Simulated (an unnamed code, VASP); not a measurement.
# CoCu2SnSe2S2 (Cu2CoSnS2Se2, stannite) in two plane-wave programs, part 2 of 2

One calculation is typed for both programs; each brings its own data sets. How far apart do they land? The cell is invented: As first built, before any earlier steps moved the atoms or strained the cell (in the runner's words): 1x2x1 conventional cells of the CoCu2SnS4 type (32 atoms: 8 S, 4 Co, 8 Cu, 8 Se, 4 Sn); S/Se share their sites, the best of 600 random draws by like-pair counts in two shells; start lattice by linear mixing of the end members' cells; atoms moved at random by 0.02 A. Start moments point up or down at random, in equal numbers. It may not be a known or stable phase. Of the first pair: The structure shown is the start of the unnamed-code relaxation below; VASP solves that cell, so the two are compared at the walk's first step.

VASP 6.6.1 and the unnamed code.

So far: The starting structure; the unnamed code: relaxation, PBE.

In doubt: warnings of the run leave room for a lower electronic state (step 2), so energies may not be the lowest and differences between runs may mislead.

## 3. VASP: single point, PBE, start cell, pair 1

Level of this step: PBE, spin-polarised from a ferromagnetic start; plane waves and PAW (S, Co, Cu, Se, Sn_d); invented cell (VASP).

The same cell, functional, mesh and smearing now go to VASP, with its own data sets.

Lines of VASP's logs that name or quote its potential files are left out.

The input, INCAR:

```
SYSTEM = CoCu2SnSe2S2
PREC = Accurate
ENCUT = 520
EDIFF = 1E-06
NELM = 200
ISMEAR = -1
SIGMA = 0.03
LREAL = Auto
ALGO = Normal
GGA = PE
NBANDS = 160
ISPIN = 2
MAGMOM = 0.06 0.06 0.06 0.06 0.06 0.06 0.06 0.06 1.98 1.93 1.96 1.99 0.08 0.07 0.07 0.07 0.07 0.07 0.07 0.07 0.06 0.06 0.06 0.06 0.06 0.06 0.06 0.06 -0 0 0 -0
LASPH = .TRUE.
LMAXMIX = 4
LORBIT = 11
LWAVE = .FALSE.
LCHARG = .FALSE.
ISIF = 2
ISYM = 0
GGA_COMPAT = .FALSE.
KPAR = 4
```

The input, POSCAR:

```
CoCu2SnSe2S2
1.0
    5.5316000000      0.0000000000      0.0000000000
    0.0000000000     11.0632000000      0.0000000000
    0.0000000000      0.0000000000     11.0518000000
S Co Cu Se Sn
8 4 8 8 4
Direct
    0.2324643864      0.1221436836      0.1327476067
    0.2524586015      0.3723063851      0.3667094953
    0.7685660568      0.1170276231      0.8653522503
    0.7422807144      0.6282630704      0.3679762573
    0.2611179406      0.8719177092      0.3669176062
    0.7395870996      0.8713844096      0.6348196674
    0.2425338058      0.8751627016      0.8698583036
    0.2561103478      0.6305499313      0.6323042400
    0.0039229156      0.9994124666      0.0027144899
    0.5047364235      0.2488430111      0.4947338895
    0.0012654566      0.4982193217      0.0017915634
    0.5013739244      0.7493311158      0.4982898713
    0.9969448261      0.2526574590      0.2517508460
    0.4992226481      0.0005875334      0.2516694113
    0.4993491937      0.9967369296      0.7530176080
    0.9988430111      0.2488972449      0.7500588139
    0.9965651891      0.7480475812      0.2504207459
    0.4974690867      0.5007863909      0.2507464847
    0.5071950249      0.4995390122      0.7501945384
    0.9980837371      0.7521783932      0.7509093541
    0.7435461711      0.1324029214      0.3673519246
    0.7589485863      0.3766089377      0.1300693100
    0.7403102177      0.3712669029      0.6312455890
    0.2387012799      0.3803510738      0.8658137136
    0.2558572565      0.1283715381      0.6312455890
    0.2452816545      0.6236803095      0.1351182613
    0.7635584641      0.8754157929      0.1348830055
    0.7575023501      0.6235899197      0.8656779891
    0.5030551739      0.2532811483      0.0011762790
    0.0006146504      0.9997921036      0.5010405545
    0.4994938173      0.7479933473      0.0012305688
    0.0062368935      0.5008315858      0.5020720607
```

The input, KPOINTS:

```
Points of the shifted mesh
12
Reciprocal
 0.0000000000  0.2500000000  0.2500000000 1
 0.0000000000  0.2500000000  0.7500000000 1
 0.0000000000  0.7500000000  0.2500000000 1
 0.0000000000  0.7500000000  0.7500000000 1
 0.3333333333  0.2500000000  0.2500000000 1
 0.3333333333  0.2500000000  0.7500000000 1
 0.3333333333  0.7500000000  0.2500000000 1
 0.3333333333  0.7500000000  0.7500000000 1
 0.6666666667  0.2500000000  0.2500000000 1
 0.6666666667  0.2500000000  0.7500000000 1
 0.6666666667  0.7500000000  0.2500000000 1
 0.6666666667  0.7500000000  0.7500000000 1
```

PAW data sets: S, Co, Cu, Se and Sn_d (PBE family, release 64).

On the command line:

```sh
> mpirun -np 4 vasp_std
```

Numbers of over 12 decimals in the logs are rounded to 6 here.

What it wrote:

```text
[banner, memory and clock lines left out]
running    4 mpi-ranks, on    1 nodes
[...]
LDA part: xc-table for (Slater+PW92), standard interpolation
 POSCAR, INCAR and KPOINTS ok, starting setup
[...]
entering main loop
       N       E                     dE             d eps       ncg     rms          rms(c)
DAV:   1     0.341283773215E+04    0.34128E+04   -0.11089E+05  7688   0.208E+03
DAV:   2     0.651493077960E+03   -0.27613E+04   -0.26894E+04  7680   0.600E+02
DAV:   3    -0.368477600764E+02   -0.68834E+03   -0.64967E+03  8560   0.277E+02
DAV:   4    -0.147222687506E+03   -0.11037E+03   -0.10460E+03 11232   0.111E+02
[...]
DAV:  27    -0.141561175301E+03    0.11208E-04   -0.13422E-05  9416   0.582E-02    0.417E-02
DAV:  28    -0.141561168815E+03    0.64858E-05   -0.12182E-05 10064   0.268E-02    0.222E-02
DAV:  29    -0.141561168218E+03    0.59749E-06   -0.76259E-06  7728   0.134E-02
   1 F= -.14156117E+03 E0= -.14154819E+03  d E =-.259495E-01  mag=    11.5491
```

From OUTCAR (step 3):

```text
  Total        9.4858245      9.0899393      7.0575401      1.9459084      0.7391645      0.8670458
  in kB       22.4709339     21.5331228     16.7185801      4.6096551      1.7510041      2.0539416
  external PRESSURE =      20.2408789 kB  Pullay stress =       0.0000000 kB

 POSITION                                       TOTAL-FORCE (eV/Angst)
 -----------------------------------------------------------------------------------
      1.28590      1.35130      1.46710         0.144405     -0.266834     -0.264510
      1.39650      4.11890      4.05280         0.601982     -0.326925      0.188336
      4.25140      1.29470      9.56370        -0.190810     -0.114735      0.613143
      4.10600      6.95060      4.06680        -0.194065      0.211176      0.320503
      1.44440      9.64620      4.05510         0.144372     -0.426933      0.338199
      4.09110      9.64030      7.01590        -0.216614     -0.400910     -0.466337
      1.34160      9.68210      9.61350        -0.300852      0.608479      0.145089
      1.41670      6.97590      6.98810         0.474314      0.410757     -0.156991
      0.02170     11.05670      0.03000         0.275719      0.278078     -0.532184
      2.79200      2.75300      5.46770        -0.699849      0.536385      0.026337
      0.00700      5.51190      0.01980         0.010189      0.344059     -0.167068
      2.77340      8.29000      5.50700        -0.000846      0.094056      0.105491
      5.51470      2.79520      2.78230         0.819307     -0.072884     -0.064536
      2.76150      0.00650      2.78140        -0.584451     -0.012192     -0.149854
[...]
-----------------------------------------------------------------------------------
    total drift:                                0.032807      0.016834     -0.018529

  FREE ENERGIE OF THE ION-ELECTRON SYSTEM (eV)
  ---------------------------------------------------
  free  energy   TOTEN  =      -141.5611682180 eV

  energy  without entropy=     -141.5352187095  energy(sigma->0) =     -141.54819346

 magnetization (x)
# of ion       s       p       d       tot
------------------------------------------
    1        0.007   0.065   0.000   0.072
    2        0.007   0.057   0.000   0.064
    3        0.007   0.069   0.000   0.076
    4        0.007   0.062   0.000   0.069
    5        0.007   0.064   0.000   0.071
    6        0.007   0.067   0.000   0.074
    7        0.007   0.066   0.000   0.073
    8        0.007   0.062   0.000   0.069
    9        0.016   0.044   2.130   2.190
   10        0.016   0.046   2.024   2.087
   11        0.016   0.047   2.001   2.065
   12        0.016   0.040   2.170   2.227
   13        0.003   0.007   0.074   0.084
[...]
--------------------------------------------------
tot          0.182   1.275   8.970  10.427

[... 3 further parts left out ...]
[key lines of the parts left out:]
E-fermi :   5.0183
```

The magnetic state follows from one typed start and may not be the lowest. The k-mesh is coarse for a metal.

## 4. Differences

Known differences besides the potentials themselves: VASP starts from the moments at which the unnamed code ended; the data sets hold 452 valence electrons in the unnamed code (on its default PAW (the set named soft_2) files) and 276 in VASP; the cutoff is 420 eV in the unnamed code and 520 eV in VASP (PREC = Accurate, projectors in real space). Total energies have different zeros and are not compared.

Forces on 10 of the 32 atoms, those with the largest forces and the largest differences (eV/Å; atoms numbered as in POSCAR):

```tsv
atom	unnamed code x, y, z	VASP x, y, z
S2	0.619, -0.346, 0.157	0.602, -0.327, 0.188
S7	-0.316, 0.624, 0.114	-0.301, 0.608, 0.145
S8	0.491, 0.431, -0.128	0.474, 0.411, -0.157
Se22	0.849, 1.268, 0.839	0.838, 1.251, 0.816
Se25	1.159, 0.723, 0.389	1.151, 0.708, 0.363
Se26	-0.971, -1.106, 0.183	-0.966, -1.099, 0.159
Se28	0.838, -0.909, 0.010	0.833, -0.900, 0.036
Sn29	-0.479, -2.014, -0.706	-0.474, -2.026, -0.702
Sn30	-0.267, -1.355, -0.196	-0.260, -1.378, -0.186
Sn31	-0.298, 0.882, -0.635	-0.310, 0.897, -0.651
```

The forces differ by 14 meV/Å r.m.s., which is 2.5 % of the r.m.s. force of 0.548 eV/Å (both taken over all components). VASP's last cycles still show a density residual of 2e-03, so its state may not be settled. Moments aren't recorded for both runs of this pair, so they may hold unlike magnetic states.

## 5. The unnamed code: relaxation, PBE

This run makes the geometry at which the two programs are then compared. The cell compared in this pair holds 683.20 Å³, against 676.34 Å³ for the pair before.

The structure compared here is the end of the unnamed-code relaxation.

This is the run of step 2 again, met here at its other cell.

## 6. VASP: single point, PBE, relaxed cell, pair 2

The same cell, functional, mesh and smearing now go to VASP, with its own data sets.

INCAR, as its differences from that of step 3:

```diff
@@ -2,3 +2,3 @@
 PREC = Accurate
-ENCUT = 520
+ENCUT = 600
 EDIFF = 1E-06
```

The input, POSCAR:

```
CoCu2SnSe2S2
1.0
    5.5829510000      0.0081610000     -0.0026780000
    0.0163220000     11.1558230000     -0.0084030000
   -0.0053510000     -0.0083940000     10.9693620000
S Co Cu Se Sn
8 4 8 8 4
Direct
    0.2306100000      0.1131800000      0.1275300000
    0.2712500000      0.3680900000      0.3680800000
    0.7679500000      0.1082700000      0.8704100000
    0.7312000000      0.6370400000      0.3738800000
    0.2674300000      0.8637600000      0.3722000000
    0.7333700000      0.8625900000      0.6296500000
    0.2350400000      0.8859500000      0.8667200000
    0.2687800000      0.6412100000      0.6257400000
    0.0124200000      0.0025700000      0.9945700000
    0.4876600000      0.2535400000      0.4940600000
    0.9976200000      0.5008600000      0.0001800000
    0.5024800000      0.7518200000      0.4998600000
    0.0326200000      0.2471800000      0.2504100000
    0.4680100000      0.9973800000      0.2509400000
    0.5177900000      0.9888700000      0.7549300000
    0.9830000000      0.2383000000      0.7562200000
    0.9941600000      0.7518000000      0.2649600000
    0.5063300000      0.5024100000      0.2658000000
    0.4830200000      0.5097000000      0.7403200000
    0.0170800000      0.7595900000      0.7418900000
    0.7297000000      0.1343000000      0.3629500000
    0.7733900000      0.3834100000      0.1370500000
    0.7259900000      0.3647100000      0.6319200000
    0.2272500000      0.3830800000      0.8646500000
    0.2748500000      0.1307100000      0.6345300000
    0.2289900000      0.6157500000      0.1380000000
    0.7708900000      0.8886600000      0.1335900000
    0.7731900000      0.6190600000      0.8613200000
    0.5038500000      0.2428000000      0.0001500000
    0.9966800000      0.9938900000      0.5007000000
    0.4944200000      0.7534300000      0.9981000000
    0.0061700000      0.5036500000      0.4985900000
```

KPOINTS is that of step 3.

On the command line:

```sh
> mpirun -np 4 vasp_std
```

What it wrote:

```text
[... set-up lines as in an earlier step ...]
 entering main loop
       N       E                     dE             d eps       ncg     rms          rms(c)
DAV:   1     0.357602953266E+04    0.35760E+04   -0.12072E+05  7712   0.230E+03
DAV:   2     0.711681505057E+03   -0.28643E+04   -0.27900E+04  7680   0.648E+02
DAV:   3    -0.225203658055E+02   -0.73420E+03   -0.69407E+03  8192   0.294E+02
DAV:   4    -0.147781709170E+03   -0.12526E+03   -0.11774E+03 11360   0.116E+02
[...]
DAV:  26    -0.143128588857E+03   -0.21324E-05   -0.34385E-05  9624   0.108E-01    0.202E-02
DAV:  27    -0.143128592049E+03   -0.31915E-05   -0.12566E-05 10112   0.303E-02    0.103E-02
DAV:  28    -0.143128592563E+03   -0.51432E-06   -0.48277E-06  6688   0.204E-02
   1 F= -.14312859E+03 E0= -.14311609E+03  d E =-.250097E-01  mag=    10.9210
```

Hardware: 4 MPI ranks of Intel Xeon 6975P-C (Granite Rapids), shared host.

Parts of OUTCAR (step 6):

```text
  Total        0.3577839      0.3589217      0.4716354     -0.0143832      0.0440448      0.0528124
  in kB        0.8390461      0.8417143      1.1060415     -0.0337303      0.1032904      0.1238514
  external PRESSURE =       0.9289340 kB  Pullay stress =       0.0000000 kB

 POSITION                                       TOTAL-FORCE (eV/Angst)
 -----------------------------------------------------------------------------------
      1.28865      1.26343      1.39735         0.005081      0.004319     -0.029128
      1.51841      4.10547      4.03378        -0.025598      0.011905      0.026705
      4.28454      1.20680      9.54488        -0.011366      0.001479      0.027063
      4.09065      7.10953      4.09391        -0.001969     -0.000774      0.025513
      1.50516      9.63501      4.07482         0.002822      0.007861      0.033757
      4.10508      9.62360      6.89765         0.001842      0.007905     -0.031547
      1.32204      9.87814      9.49929        -0.005178     -0.014598      0.030938
      1.50770      7.15017      6.85786        -0.007035     -0.010365     -0.028813
      0.06406      0.02042     10.90974         0.003553     -0.007651     -0.006163
      2.72408      2.82828      5.41609        -0.001953     -0.003989     -0.004739
      5.57784      5.59565     -0.00491        -0.000569      0.008801     -0.005446
      2.81492      8.38708      5.47548         0.000740      0.007108     -0.000713
      0.18481      2.75566      2.74467         0.005476     -0.002149      0.005127
      2.62781     11.12831      2.74302        -0.001123     -0.002393     -0.004327
[...]
-----------------------------------------------------------------------------------
    total drift:                               -0.004648      0.005654     -0.009962

  FREE ENERGIE OF THE ION-ELECTRON SYSTEM (eV)
  ---------------------------------------------------
  free  energy   TOTEN  =      -143.1285925631 eV

  energy  without entropy=     -143.1035828872  energy(sigma->0) =     -143.11608773

 magnetization (x)
# of ion       s       p       d       tot
------------------------------------------
    1        0.007   0.055   0.000   0.062
    2        0.006   0.054   0.000   0.060
    3        0.007   0.055   0.000   0.062
    4        0.006   0.053   0.000   0.060
    5        0.007   0.052   0.000   0.059
    6        0.007   0.056   0.000   0.062
    7        0.006   0.054   0.000   0.060
    8        0.007   0.054   0.000   0.061
    9        0.014   0.049   1.971   2.034
   10        0.015   0.049   1.929   1.992
   11        0.015   0.050   1.926   1.992
   12        0.014   0.048   1.981   2.044
   13        0.004   0.010   0.067   0.081
[...]
--------------------------------------------------
tot          0.122   1.265   8.360   9.748

[... 1 part as in an earlier step ...]

[... 2 further parts left out ...]
[key lines of the parts left out:]
E-fermi :   4.8034
```

The run ends at a pressure of 0.09 GPa, with forces up to 0.039 eV/Å.

## 7. Side by side

What differs besides the data sets and the points named for the pairs above, as far as they apply: the data sets hold 452 valence electrons in the unnamed code (on its default PAW (the set named soft_2) files) and 276 in VASP; the cutoff is 420 eV in the unnamed code and 600 eV in VASP (PREC = Accurate, projectors in real space); site moments are counted in spheres of each program's own size. Total energies have different zeros and are not compared.

The two programs side by side:

```tsv
quantity	unnamed code	VASP	difference
pressure (GPa)	-0.01	0.09	-0.10
total moment (μB)	10.93	10.92	0.00
moment on Co12 (μB)	1.99	2.04	-0.05
moment on Co9 (μB)	1.98	2.03	-0.05
moment on Co11 (μB)	1.96	1.99	-0.03
moment on Co10 (μB)	1.93	1.99	-0.06
moment on Cu13 (μB)	0.08	0.08	-0.01
moment on Cu18 (μB)	0.07	0.08	-0.01
moment on Cu19 (μB)	0.07	0.08	-0.01
moment on Cu15 (μB)	0.07	0.08	0.00
```

The largest component of a force difference here is 34 meV/Å.

## 8. What came out

```yaml
r_m_s_force_difference_single_point_pbe_start_cell_pair_1: 2.5 % of the r.m.s. force
r_m_s_force_difference_single_point_pbe_relaxed_cell_pair_2: 13 meV/Å
```

**Reading.** The r.m.s. force difference is 13 meV/Å (single point, PBE, relaxed cell, pair 2), beyond the 12 meV/Å picked in this series as the mark of a large difference. The data sets hold unlike numbers of valence electrons (452 in the unnamed code and 276 in VASP), so part of the differences may come from the potentials. What causes the difference of the single point, PBE, relaxed cell, pair 2 pair stays open here. Such differences can come from data sets, numerical settings and the points named under the comparisons, not from the functional's error against experiment.

[Lines on the potential files, build, host, timing and source positions are cut from VASP's logs without a mark.]

[Logs are printed without paths, hosts, clocks, repeated set-up lines and the standing remarks that a program may print on its own settings, such as how far it seeks lower states.]

[Hosts, paths, dates, database ids (printed as entryN), source tags and the programs' standing remarks are cut or masked in the printed files.]

[VASP runs that did not converge can be left out without a line of their own.]
